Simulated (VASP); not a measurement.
A run of VASP 6.6.1:

The input INCAR:

```
PREC = Accurate ; ENCUT = 520
EDIFF = 1E-7 ; ISMEAR = -1
SIGMA = 0.05 ; LREAL = F
LASPH = T ; NELM = 120
ALGO = Fast ; ISIF = 2
LWAVE = F ; LCHARG = F
ISPIN = 2 ; MAGMOM = 0 0 2 -2 0
LORBIT = 11 ; LMAXMIX = 4
GGA = PS ; NBANDS = 31
```

KPOINTS

```
Automatic mesh
0
Gamma
  7 7 7
```

POSCAR

```
CaCo2As2
1.0
   -2.0043614094      2.0043614094      5.0470084001
    2.0043614094     -2.0043614094      5.0470084001
    2.0043614094      2.0043614094     -5.0470084001
As Co Ca
2 2 1
Direct
    0.6365161600      0.6365161600      0.0000000000
    0.3634838400      0.3634838400      0.0000000000
    0.2500000000      0.7500000000      0.5000000000
    0.7500000000      0.2500000000      0.5000000000
    0.0000000000      0.0000000000      0.0000000000
```

Potentials or basis: VASP PAW PBE potentials, release 64 (As, Co, Ca_sv).

Run with:

```console
$ cat potpaw_PBE.64/As/POTCAR potpaw_PBE.64/Co/POTCAR potpaw_PBE.64/Ca_sv/POTCAR > POTCAR
$ mpirun -np 1 vasp_std > vasp.out
```

Hardware: 1 thread of Intel(R) Xeon(R) 6975P-C (Granite Rapids) (shared host).

**Question.** Estimate the wall time of this run.

**Answer.** Wall time 5.3 min on 1 thread of Intel(R) Xeon(R) 6975P-C (Granite Rapids), with other jobs on the host, peak memory 0.51 GiB. Counts: scf iterations 22, k points 40.
